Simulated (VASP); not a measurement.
# A VASP study of CrPbO3 (PBEsol + U): structure first, properties next

What structure and properties does PBEsol + U give CrPbO3, and how near are they to the measured ones? The steps: magnetic order: ferromagnetic, magnetic order: antiferromagnetic, q = (0, 0, 1/2), magnetic order: antiferromagnetic, q = (1/2, 1/2, 1/2), magnetic order: antiferromagnetic, q = (1/2, 1/2, 0), the orders side by side, full relaxation (PBEsol + U), second relaxation, single point with fields (PBEsol + U), bands along the symmetry lines (PBEsol + U), density of states (PBEsol + U), core-level energies (PBEsol + U) and vibrations at Γ (PBEsol + U). The start is a computed cell from the Materials Project.

Main program and level: VASP 6.6.1; PBEsol, DFT+U (Cr d 4 eV), spin-polarised from a ferromagnetic start (one magnetic atom a cell); plane waves and PAW (Cr_pv, Pb_d, O), in the first sound run; inputs show where later runs differ.

**Measured values to reproduce.**

“Unraveling structural, electronic, and magnetic ambiguities in Pb1-deltaCrO3 with an insulating charge-transfer band structure” (2024, arxiv:2410.11649) reports for PbCrO3, cubic perovskite, by XRD Rietveld refinement (high-pressure synthesised, recovered to ambient): lattice constant a (a of stoichiometric PbCrO3) 4.0112 ± 0.0002 Å at 300 K; moment of Cr (ordered Cr moment from earlier neutron diffraction) 2.2 μB [literature value quoted from earlier neutron diffraction; measurement temperature not …].

### Step 1. Starting point

Symmetry: Pm-3m, No. 221, cubic system. The conventional cell has a = 3.917 Å, b = 3.917 Å, c = 3.917 Å, α = 90.00°, β = 90.00°, γ = 90.00°. Nearest to Cr lie 6 O at 1.96 Å. Nearest to Pb lie 12 O at 2.77 Å. Nearest to O lie 2 Cr at 1.96 Å and 4 Pb at 2.77 Å. Farther neighbours and most contacts between anions are not listed.

As a file:

```
Cr Pb O
1.0
     3.91706    0.00000    0.00000
     0.00000    3.91706    0.00000
     0.00000    0.00000    3.91706
Cr Pb O
1 1 3
Direct
  0.00000 0.00000 0.00000
  0.50000 0.50000 0.50000
  0.00000 0.00000 0.50000
  0.00000 0.50000 0.00000
  0.50000 0.00000 0.00000
```

### Step 2. Magnetic order: ferromagnetic

The properties of a magnet depend on its order, so a few collinear patterns are compared first on the cell as listed, beginning with all moments parallel. PBEsol restores the gradient expansion of exchange and is tuned for the cells of solids. A Hubbard U penalises fractional filling of the localised shell, which semilocal functionals favour.

INCAR reads:

```
SYSTEM = CrPbO3
PREC = Accurate
ENCUT = 520
EDIFF = 1E-06
NELM = 100
ISMEAR = 0
SIGMA = 0.05
LREAL = .FALSE.
ALGO = Normal
GGA = PS
NBANDS = 32
ISPIN = 2
MAGMOM = 3 0 0 0 0
LDAU = .TRUE.
LDAUTYPE = 2
LDAUL = 2 -1 -1
LDAUU = 4 0 0
LDAUJ = 0 0 0
LDAUPRINT = 1
LASPH = .TRUE.
LMAXMIX = 4
LORBIT = 11
LWAVE = .FALSE.
LCHARG = .FALSE.
KPAR = 8
ISIF = 2
```

POSCAR reads:

```
CrPbO3
1.0
    3.9170570000      0.0000000000      0.0000000000
    0.0000000000      3.9170570000      0.0000000000
    0.0000000000      0.0000000000      3.9170570000
Cr Pb O
1 1 3
Direct
    0.0000000000      0.0000000000      0.0000000000
    0.5000000000      0.5000000000      0.5000000000
    0.0000000000      0.0000000000      0.5000000000
    0.0000000000      0.5000000000      0.0000000000
    0.5000000000      0.0000000000      0.0000000000
```

KPOINTS reads:

```
Automatic mesh
0
Gamma
6 6 6
0 0 0
```

The projector-augmented-wave data sets are Cr_pv, Pb_d and O (PBE family, release 64).

Run with:

```sh
mpirun -np 8 vasp_std
```

Log:

```text
[banner, memory and clock lines left out]
running    8 mpi-ranks, on    1 nodes
 distrk:  each k-point on    1 cores,    8 groups
 distr:  one band on    1 cores,    1 groups

 POSCAR found type information on POSCAR CrPbO
 POSCAR found :  3 types and       5 ions
|                                                                             |
|           W    W    AA    RRRRR   N    N  II  N    N   GGGG   !!!           |
|           W    W   A  A   R    R  NN   N  II  NN   N  G    G  !!!           |
|           W    W  A    A  R    R  N N  N  II  N N  N  G       !!!           |
|           W WW W  AAAAAA  RRRRR   N  N N  II  N  N N  G  GGG   !            |
|           WW  WW  A    A  R   R   N   NN  II  N   NN  G    G                |
|           W    W  A    A  R    R  N    N  II  N    N   GGGG   !!!           |
|                                                                             |
|     For optimal performance we recommend to set                             |
|       NCORE = 2 up to number-of-cores-per-socket                            |
|     NCORE specifies how many cores store one orbital (NPAR=cpu/NCORE).      |
|     This setting can greatly improve the performance of VASP for DFT.       |
|     The default, NCORE=1 might be grossly inefficient on modern             |
|     multi-core architectures or massively parallel machines. Do your        |
|     Unfortunately you need to use the default for GW and RPA                |
|     calculations (for HF NCORE is supported but not extensively tested      |
|     yet).                                                                   |
|                                                                             |

|                                                                             |
|               ----> ADVICE to this user running VASP <----                  |
|                                                                             |
|     You enforced a specific xc type in the INCAR file but a different       |
|     [... a line on the potential file left out ...]
|     I HOPE YOU KNOW WHAT YOU ARE DOING!                                     |
|                                                                             |

 LDA part: xc-table for (Slater+PW92), standard interpolation
 POSCAR, INCAR and KPOINTS ok, starting setup
 FFT: planning ... GRIDC
 FFT: planning ... GRID_SOFT
 FFT: planning ... GRID
 WAVECAR not read
 entering main loop
       N       E                     dE             d eps       ncg     rms          rms(c)
DAV:   1     0.535823515951E+03    0.53582E+03   -0.22410E+04  2568   0.163E+03
DAV:   2     0.123256551683E+02   -0.52350E+03   -0.48263E+03  2808   0.470E+02
DAV:   3    -0.415873855954E+02   -0.53913E+02   -0.52398E+02  3072   0.164E+02
DAV:   4    -0.434242602599E+02   -0.18369E+01   -0.18298E+01  3048   0.317E+01
DAV:   5    -0.434916245317E+02   -0.67364E-01   -0.67344E-01  3376   0.621E+00    0.285E+01
DAV:   6    -0.400081353701E+02    0.34835E+01   -0.83876E+01  3088   0.639E+01    0.365E+01
DAV:   7    -0.353419353431E+02    0.46662E+01   -0.67477E+01  2768   0.687E+01    0.125E+01
DAV:   8    -0.344166623678E+02    0.92527E+00   -0.34180E+00  2888   0.132E+01    0.465E+00
DAV:   9    -0.343091336295E+02    0.10753E+00   -0.16350E+00  3288   0.771E+00    0.270E+00
DAV:  10    -0.343420415805E+02   -0.32908E-01   -0.21336E-01  3208   0.292E+00    0.198E+00
DAV:  11    -0.343366847086E+02    0.53569E-02   -0.44936E-02  3424   0.145E+00    0.989E-01
DAV:  12    -0.343409704732E+02   -0.42858E-02   -0.46872E-02  3128   0.150E+00    0.187E-01
DAV:  13    -0.343415483308E+02   -0.57786E-03   -0.24738E-03  3152   0.303E-01    0.172E-01
DAV:  14    -0.343416007562E+02   -0.52425E-04   -0.28612E-04  3112   0.138E-01    0.781E-02
DAV:  15    -0.343416300773E+02   -0.29321E-04   -0.26602E-04  3488   0.119E-01    0.250E-02
DAV:  16    -0.343416320916E+02   -0.20143E-05   -0.25734E-05  3184   0.392E-02    0.154E-02
DAV:  17    -0.343416336909E+02   -0.15992E-05   -0.98724E-06  2672   0.214E-02    0.336E-03
DAV:  18    -0.343416338681E+02   -0.17721E-06   -0.76111E-07  1880   0.703E-03
   1 F= -.34341634E+02 E0= -.34339714E+02  d E =-.383945E-02  mag=     2.0227
```

The job ended after 20 s (8 MPI ranks of AMD EPYC 7R43, shared host; peak memory 1.7 GiB; 2.4 min of CPU time).

Lines that name or quote the potential files are left out of all logs, and their timing lines are given in words.

OUTCAR, selected parts (step 2):

```text
ion  position               nearest neighbor table
   1  0.000  0.000  0.000-   3 1.96   4 1.96   5 1.96   3 1.96   4 1.96   5 1.96   2 3.39   2 3.39
                             2 3.39   2 3.39   2 3.39   2 3.39   2 3.39   2 3.39
   2  0.500  0.500  0.500-   3 2.77   4 2.77   5 2.77   4 2.77   5 2.77   3 2.77   5 2.77   5 2.77
                             3 2.77   4 2.77   4 2.77   3 2.77   1 3.39   1 3.39   1 3.39   1 3.39
   3  0.000  0.000  0.500-   1 1.96   1 1.96   2 2.77   2 2.77   2 2.77   2 2.77
   4  0.000  0.500  0.000-   1 1.96   1 1.96   2 2.77   2 2.77   2 2.77   2 2.77
   5  0.500  0.000  0.000-   1 1.96   1 1.96   2 2.77   2 2.77   2 2.77   2 2.77

  LATTYP: Found a simple cubic cell.
 ALAT       =     3.9170570000

 Subroutine GETGRP returns: Found 48 space group operations
 (whereof 48 operations were pure point group operations)

The static configuration has the point symmetry O_h .

 Found     20 irreducible k-points:

   k-points           NKPTS =     20   k-points in BZ     NKDIM =     20   number of bands    NBANDS=     32

   dimension x,y,z NGX =    30 NGY =   30 NGZ =   30
   dimension x,y,z NGXF=    60 NGYF=   60 NGZF=   60

   ENCUT  =  520.0 eV  38.22 Ry    6.18 a.u.   7.28  7.28  7.28*2*pi/ulx,y,z

   NELECT =      44.0000    total number of electrons

 k-points in reciprocal lattice and weights: Automatic mesh
   0.00000000  0.00000000  0.00000000       0.005
   0.16666667  0.00000000  0.00000000       0.028
   0.33333333  0.00000000  0.00000000       0.028
   0.50000000  0.00000000  0.00000000       0.014
   0.16666667  0.16666667  0.00000000       0.056
   0.33333333  0.16666667  0.00000000       0.111
   0.50000000  0.16666667  0.00000000       0.056
   0.33333333  0.33333333  0.00000000       0.056
   0.50000000  0.33333333  0.00000000       0.056
[...]
0.50000000  0.50000000  0.33333333       0.028
   0.50000000  0.50000000  0.50000000       0.005

atom =   1  type =  1  l = 2

 onsite density matrix

spin component  1

  0.8531  0.0000 -0.0000  0.0000 -0.0000
  0.0000  0.8531 -0.0000  0.0000 -0.0000
 -0.0000 -0.0000  0.3373 -0.0000 -0.0000
  0.0000  0.0000 -0.0000  0.8531 -0.0000
 -0.0000 -0.0000 -0.0000 -0.0000  0.3373

spin component  2

  0.0771 -0.0000 -0.0000 -0.0000 -0.0000
 -0.0000  0.0771  0.0000 -0.0000 -0.0000
 -0.0000  0.0000  0.2537 -0.0000  0.0000
 -0.0000 -0.0000 -0.0000  0.0771  0.0000
 -0.0000 -0.0000  0.0000  0.0000  0.2537

 occupancies and eigenvectors

  o =  0.0771  v =  0.0000  0.0000  0.0000  0.0000  0.0000 -0.0569 -0.9979  0.0000 -0.0315  0.0000      0.0000  0.0000  0.0000  0.0000  0.0000  0.0000  0.0000  0.0000  0.0000  0.0000
  o =  0.0771  v =  0.0000  0.0000  0.0000  0.0000  0.0000  0.9984 -0.0569  0.0000 -0.0007  0.0000      0.0000  0.0000  0.0000  0.0000  0.0000  0.0000  0.0000  0.0000  0.0000  0.0000
  o =  0.0771  v =  0.0000  0.0000  0.0000  0.0000  0.0000 -0.0011 -0.0315  0.0000  0.9995 -0.0000      0.0000  0.0000  0.0000  0.0000  0.0000  0.0000  0.0000  0.0000  0.0000  0.0000
  o =  0.2537  v =  0.0000  0.0000  0.0000  0.0000  0.0000  0.0000  0.0000  0.0724 -0.0000 -0.9974      0.0000  0.0000  0.0000  0.0000  0.0000  0.0000  0.0000  0.0000  0.0000  0.0000
  o =  0.2537  v =  0.0000  0.0000  0.0000  0.0000  0.0000 -0.0000  0.0000  0.9974  0.0000  0.0724      0.0000  0.0000  0.0000  0.0000  0.0000  0.0000  0.0000  0.0000  0.0000  0.0000
  o =  0.3373  v =  0.0000 -0.0000 -0.0227  0.0000 -0.9997  0.0000  0.0000  0.0000  0.0000  0.0000      0.0000  0.0000  0.0000  0.0000  0.0000  0.0000  0.0000  0.0000  0.0000  0.0000
  o =  0.3373  v =  0.0000 -0.0000  0.9997  0.0000 -0.0227  0.0000  0.0000  0.0000  0.0000  0.0000      0.0000  0.0000  0.0000  0.0000  0.0000  0.0000  0.0000  0.0000  0.0000  0.0000
  o =  0.8531  v =  0.0000 -0.3438  0.0000 -0.9390 -0.0000  0.0000  0.0000  0.0000  0.0000  0.0000      0.0000  0.0000  0.0000  0.0000  0.0000  0.0000  0.0000  0.0000  0.0000  0.0000
  o =  0.8531  v =  0.0000  0.9390  0.0000 -0.3438 -0.0000  0.0000  0.0000  0.0000  0.0000  0.0000      0.0000  0.0000  0.0000  0.0000  0.0000  0.0000  0.0000  0.0000  0.0000  0.0000
  o =  0.8531  v =  1.0000  0.0000  0.0000  0.0000  0.0000  0.0000  0.0000  0.0000  0.0000  0.0000      0.0000  0.0000  0.0000  0.0000  0.0000  0.0000  0.0000  0.0000  0.0000  0.0000

 average (electrostatic) potential at core
       1 -70.5348       2 -89.8642       3 -68.1110       4 -68.1110       5 -68.1110

 E-fermi :   5.9246

 spin component 1
 k-point     1 :       0.0000    0.0000    0.0000
  band No.  band energies     occupation
    ...
     20       4.6443      1.00000
     21       4.6443      1.00000
     22       4.9906      1.00000
     23       4.9906      1.00000
     24       4.9906      1.00000
     25       7.4651      0.00000
     26       7.4655      0.00000
     27      11.1303      0.00000
     28      13.7281      0.00000
     29      13.7281      0.00000
    ...

 k-point     2 :       0.1667    0.0000    0.0000
  band No.  band energies     occupation
    ...
     20       4.6384      1.00000
     21       4.8817      1.00000
     22       4.8817      1.00000
     23       5.1956      1.00000
     24       5.1957      1.00000
     25       7.4655      0.00000
     26       8.2746      0.00000
     27      11.1307      0.00000
     28      12.1407      0.00000
     29      13.3833      0.00000
    ...

 k-point     3 :       0.3333    0.0000    0.0000
  band No.  band energies     occupation
    ...
     20       5.0344      1.00000
     21       5.0344      1.00000
     22       5.3311      1.00000
     23       5.6842      1.00000
     24       5.6844      1.00000
     25       7.4657      0.00000
     26       9.1857      0.00000
     27      10.0994      0.00000
     28      11.1316      0.00000
     29      12.7545      0.00000
    ...

 k-point     4 :       0.5000    0.0000    0.0000
  band No.  band energies     occupation
    ...
     19       4.3993      1.00000
     20       5.1002      1.00000
     21       5.1002      1.00000
     22       5.8924      0.81812
     23       5.8927      0.81656
     24       6.1646      0.00000
     25       7.4657      0.00000
     26       8.7182      0.00000
     27       9.7394      0.00000
     28      11.1323      0.00000
    ...

 k-point     5 :       0.1667    0.1667    0.0000
  band No.  band energies     occupation
    ...
     20       4.8152      1.00000
     21       4.8981      1.00000
     22       5.2114      1.00000
     23       5.2536      1.00000
     24       5.4375      1.00000
     25       7.8591      0.00000
     26       8.7050      0.00000
     27      11.1309      0.00000
     28      11.7082      0.00000
     29      12.5113      0.00000
    ...

 k-point     6 :       0.3333    0.1667    0.0000
  band No.  band energies     occupation
    ...
     19       4.0864      1.00000
     20       4.7116      1.00000
     21       5.2384      1.00000
     22       5.3438      1.00000
     23       5.7334      1.00000
     24       6.1227      0.00000
     25       7.9452      0.00000
     26       9.6031      0.00000
     27      10.2847      0.00000
     28      11.1316      0.00000
    ...

  Total       -2.6524766     -2.6524766     -2.6524766      0.0000000     -0.0000000      0.0000000
  in kB      -70.7102662    -70.7102662    -70.7102662      0.0000000     -0.0000000      0.0000000
  external PRESSURE =     -70.7102662 kB  Pullay stress =       0.0000000 kB

  energy-cutoff  :      520.00
  volume of cell :       60.10
      direct lattice vectors                 reciprocal lattice vectors
     3.917057000  0.000000000  0.000000000     0.255293706  0.000000000  0.000000000
     0.000000000  3.917057000  0.000000000     0.000000000  0.255293706  0.000000000
     0.000000000  0.000000000  3.917057000     0.000000000  0.000000000  0.255293706

 POSITION                                       TOTAL-FORCE (eV/Angst)
 -----------------------------------------------------------------------------------
      0.00000      0.00000      0.00000         0.000000      0.000000      0.000000
      1.95853      1.95853      1.95853         0.000000      0.000000      0.000000
      0.00000      0.00000      1.95853         0.000000      0.000000      0.000000
      0.00000      1.95853      0.00000         0.000000      0.000000      0.000000
      1.95853      0.00000      0.00000         0.000000      0.000000      0.000000
 -----------------------------------------------------------------------------------
    total drift:                                0.000000     -0.000000      0.000000

  FREE ENERGIE OF THE ION-ELECTRON SYSTEM (eV)
  ---------------------------------------------------
  free  energy   TOTEN  =       -34.3416338681 eV

  energy  without entropy=      -34.3377944200  energy(sigma->0) =      -34.33971414

 total charge
# of ion       s       p       d       tot
------------------------------------------
    1        0.319   6.397   3.939  10.655
    2        1.463   0.374   9.862  11.699
    3        1.566   3.394   0.000   4.960
    4        1.566   3.394   0.000   4.960
    5        1.566   3.394   0.000   4.960
--------------------------------------------------
tot          6.480  16.954  13.801  37.235

 magnetization (x)
# of ion       s       p       d       tot
------------------------------------------
    1        0.010   0.019   2.491   2.520
    2       -0.070   0.017  -0.003  -0.055
    3       -0.004  -0.152   0.000  -0.156
    4       -0.004  -0.152   0.000  -0.156
    5       -0.004  -0.152   0.000  -0.156
--------------------------------------------------
tot         -0.072  -0.420   2.488   1.996

[... 6 further parts left out ...]
```

The k-mesh is coarse for a metal. The PAW data sets were made with PBE, which is usual practice but a small mismatch for other functionals. At this level the cell is under a tension of 7.1 GPa, so at these settings it is away from equilibrium.

Numbers from this step:

```yaml
electronic_steps: 18
electrons: 44
bands: 32
irreducible_k_points: 20
symmetry_operations: 48
free_energy_toten: -34.34 eV
energy_at_zero_smearing: -34.34 eV
fermi_energy: 5.925 eV
pressure: -7.071 GPa
moment_of_the_cell_from_the_last_line_of_the_log: 2.023 μB
metallic: yes
```

Spin moment in the PAW sphere by atom:

| atom | spin moment in the PAW sphere (μB) |
| --- | --- |
| Cr1 | 2.52 |
| Pb2 | -0.06 |
| O3 | -0.16 |
| O4 | -0.16 |
| O5 | -0.16 |

The run ends ferromagnetic with a largest moment of 2.52 μB, and the mesh shows no gap.

[end of part 1 of 9]

[Lines on the potential files, build, host, timing and source positions are cut from VASP's logs without a mark.]

[Logs are printed without paths, hosts, clocks, repeated set-up lines and the standing remarks that a program may print on its own settings, such as how far it seeks lower states.]

[Hosts, paths, dates, database ids (printed as entryN), source tags and the programs' standing remarks are cut or masked in the printed files.]

[A measured line is paired with the nearest computed mode of its activity, which favours agreement.]

[In band tables of VASP the shares of atoms and orbitals are scaled to a sum of 1 inside the atoms' spheres.]
